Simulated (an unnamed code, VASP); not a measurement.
# NaH: VASP beside the unnamed code, part 3 of 3

One calculation is typed for both programs; each brings its own data sets and cutoff. How far apart do they land? The cell is taken from a series of VASP runs on this material, whose earlier steps may have relaxed, scaled or displaced it; both programs get it as it stands.

VASP 6.6.1 and the unnamed code.

So far. Step 4 (Differences): A further unnamed-code single point at VASP's end cell gives 0.33 GPa where VASP has 0.00 GPa.

**5. VASP: relaxation of cell and atoms, RPBE**

Level of this step: RPBE; plane waves and PAW (Na_pv, H) (VASP).

The relaxed volume is the usual yardstick between codes: its relative difference is about their pressure difference at one cell divided by the bulk modulus. The cell compared in this pair holds 29.93 Å³, against 27.06 Å³ for the pair before.

File INCAR:

```
SYSTEM = NaH
PREC = Accurate
ENCUT = 450
EDIFF = 1E-06
NELM = 100
ISMEAR = 0
SIGMA = 0.03
LREAL = .FALSE.
ALGO = Normal
GGA = RP
NBANDS = 10
LORBIT = 11
LWAVE = .FALSE.
LCHARG = .FALSE.
KPAR = 4
IBRION = 2
NSW = 50
ISIF = 3
EDIFFG = -0.006
```

File POSCAR:

```
NaH
1.0
    0.0000000000      2.4641599871      2.4641599871
    2.4641599871      0.0000000000      2.4641599871
    2.4641599871      2.4641599871      0.0000000000
Na H
1 1
Direct
    0.0000000000      0.0000000000      0.0000000000
    0.5000000000      0.5000000000      0.5000000000
```

File KPOINTS:

```
Automatic mesh
0
Gamma
8 8 8
0 0 0
```

The projector-augmented-wave data sets are Na_pv and H (PBE family, release 64).

Run with:

```console
mpirun -np 4 vasp_std
```

Numbers of over 12 decimals in the logs are rounded to 6 here.

Output:

```text
[banner, memory and clock lines left out]
running    4 mpi-ranks, on    1 nodes
[...]
[... a notice as in an earlier step ...]

 LDA part: xc-table for (Slater+PW92), standard interpolation
 POSCAR, INCAR and KPOINTS ok, starting setup
[...]
entering main loop
       N       E                     dE             d eps       ncg     rms          rms(c)
DAV:   1     0.276962589870E+02    0.27696E+02   -0.44111E+03   580   0.742E+02
DAV:   2    -0.451631446553E+01   -0.32213E+02   -0.31899E+02   596   0.167E+02
DAV:   3    -0.542784420974E+01   -0.91153E+00   -0.91050E+00   694   0.300E+01
DAV:   4    -0.543417805006E+01   -0.63338E-02   -0.63329E-02   684   0.245E+00
[...]
DAV:  10    -0.498473271390E+01   -0.32008E-05   -0.64391E-05   652   0.637E-02    0.663E-03
DAV:  11    -0.498474741817E+01   -0.14704E-04   -0.38247E-05   628   0.277E-02    0.430E-03
DAV:  12    -0.498474725039E+01    0.16778E-06   -0.10398E-06   634   0.714E-03
   1 F= -.49847473E+01 E0= -.49847473E+01  d E =-.498475E+01
[... from here on, the cycles between the ionic steps are left out ...]
   2 F= -.49849060E+01 E0= -.49849060E+01  d E =-.158744E-03
   3 F= -.49849701E+01 E0= -.49849701E+01  d E =-.222833E-03
   4 F= -.49850469E+01 E0= -.49850469E+01  d E =-.299620E-03
[...]
reached required accuracy - stopping structural energy minimisation
```

OUTCAR, selected parts (step 5):

```text
  Total       -0.0035853     -0.0035853     -0.0035853      0.0000000      0.0000000     -0.0000000
  in kB       -0.1938318     -0.1938318     -0.1938318      0.0000000      0.0000000     -0.0000000
  external PRESSURE =      -0.1938318 kB  Pullay stress =       0.0000000 kB

 POSITION                                       TOTAL-FORCE (eV/Angst)
 -----------------------------------------------------------------------------------
      0.00000      0.00000      0.00000        -0.000000      0.000000      0.000000
      2.45619      2.45619      2.45619         0.000000     -0.000000      0.000000
 -----------------------------------------------------------------------------------
    total drift:                                0.000000     -0.000000     -0.000000

  FREE ENERGIE OF THE ION-ELECTRON SYSTEM (eV)
  ---------------------------------------------------
  free  energy   TOTEN  =        -4.9850468702 eV

  energy  without entropy=       -4.9850468702  energy(sigma->0) =       -4.98504687

[... 2 parts as in an earlier step ...]

[... 2 further parts left out ...]
[key lines of the parts left out:]
E-fermi :  -1.0160
```

**6. The unnamed code: relaxation of cell and atoms, RPBE**

The same cell, functional, mesh and smearing now go to the unnamed code, which takes its cutoff from its data sets.

The cell is taken from a series of VASP runs on this material, whose earlier steps may have relaxed, scaled or displaced it; both programs get it as it stands.

File input.yaml:

```yaml
crystal:
  lattice:
    - [0.0, 2.4641599871, 2.4641599871]
    - [2.4641599871, 0.0, 2.4641599871]
    - [2.4641599871, 2.4641599871, 0.0]
  atoms:
    - { symbol: Na, position: [0.0, 0.0, 0.0] }
    - { symbol: H, position: [0.5, 0.5, 0.5] }
hamiltonian:
  xc: rpbe
  pseudopotentials: { kind: paw }
kpoints:
  mp_grid: { grid: [8, 8, 8] }
scf:
  occupations: { method: gaussian, width: 0.03 }
relax:
  f_tol: 0.01
  max_steps: 60
  cell: { stress_tol: 0.05 }
output:
  forces: true
  stress: true
```

Run with:

```console
dft run input.yaml --threads 4 --pin off --max-ram 9216MiB --backend cpu --events-out ev --progress --plain --runs-dir out
```

Output:

```text
[...]
Crystal: 2 atoms, lattice volume = 29.925 Å³
Basis set: ecut = 420 eV, 561 PW (Γ), exchange–correlation on 48×48×48 points (8 copies of the dense FFT grid, shifted against one another)
Bands: 9, of which v1, the nominal top of the filled ones, is band 5 counted from 1 (4 counted from 0)
Symmetry: 48 space group operations
[...]
k-points: 29 of 512
[...]
-0.000000      -0.021307      -0.000000
       -0.000000      -0.000000      -0.021307
  P = ⅓ Tr σ = -0.0213 GPa (-0.213 kbar)
--- Relaxed structure (1 steps of the walk, 1 accepted, 1 SCFs on fresh bases) ---
[...]
cell:  # Å, volume = 29.9252 Å³
    - [0.0, 2.4641599871, 2.4641599871]
    - [2.4641599871, 0.0, 2.4641599871]
    - [2.4641599871, 2.4641599871, 0.0]
  atoms:
    - { symbol: Na, position: [0.0, 0.0, 0.0] }
    - { symbol: H, position: [0.500000, 0.500000, 0.500000] }
[key lines of the parts left out:]
SCF converged after 4 iterations
Free energy (F): -1505.437790 eV
Fermi energy:    2.562358 eV
```

Elapsed: 0.54 s, on 4 threads of Arm Neoverse V1, shared host; peak memory 0.26 GiB.

**7. Side by side**

What differs besides the data sets and the points named for the pairs above, as far as they apply: the cutoff is 420 eV in the unnamed code and 450 eV in VASP; the unnamed code makes its cores anew for this functional, VASP keeps those of its PBE data sets; VASP leaves aspherical gradient terms in its spheres out (LASPH is not set), the unnamed code keeps them. Total energies have different zeros and are not compared.

Compared:

| quantity | unnamed code | VASP | difference |
| --- | --- | --- | --- |
| volume (Å³) | 29.93 | 29.64 | +0.98 % |
| edge a after relaxation, in the typed setting (Å) | 3.485 | 3.474 | +0.32 % |

The walks stopped with -0.02 GPa left in the unnamed code and -0.02 GPa in VASP; each walk ends within a tolerance, so the volume difference is uncertain by about these residues over the bulk modulus, most in soft cells.

**8. What came out**

```yaml
difference_in_volume_relaxation_of_cell_and_atoms_r2scan_with_rvv10: 1.2 %
difference_in_volume_relaxation_of_cell_and_atoms_rpbe: 0.98 %
```

The difference in volume is 1.2 % (relaxation of cell and atoms, r2SCAN with rVV10), at about the 1.2 % picked in this series as the mark of a large difference, as far as the stopping tolerances let one tell. A pressure difference of 0.33 GPa at VASP's end cell goes with 1.2 % of volume, which implies a bulk modulus near 27 GPa: the cell is soft, so a small pressure moves it far. Such differences can come from data sets, numerical settings and the points named under the comparisons, not from the functional's error against experiment.

[Lines on the potential files, build, host, timing and source positions are cut from VASP's logs without a mark.]

[Logs are printed without paths, hosts, clocks, repeated set-up lines and the standing remarks that a program may print on its own settings, such as how far it seeks lower states.]

[Hosts, paths, dates, database ids (printed as entryN), source tags and the programs' standing remarks are cut or masked in the printed files.]
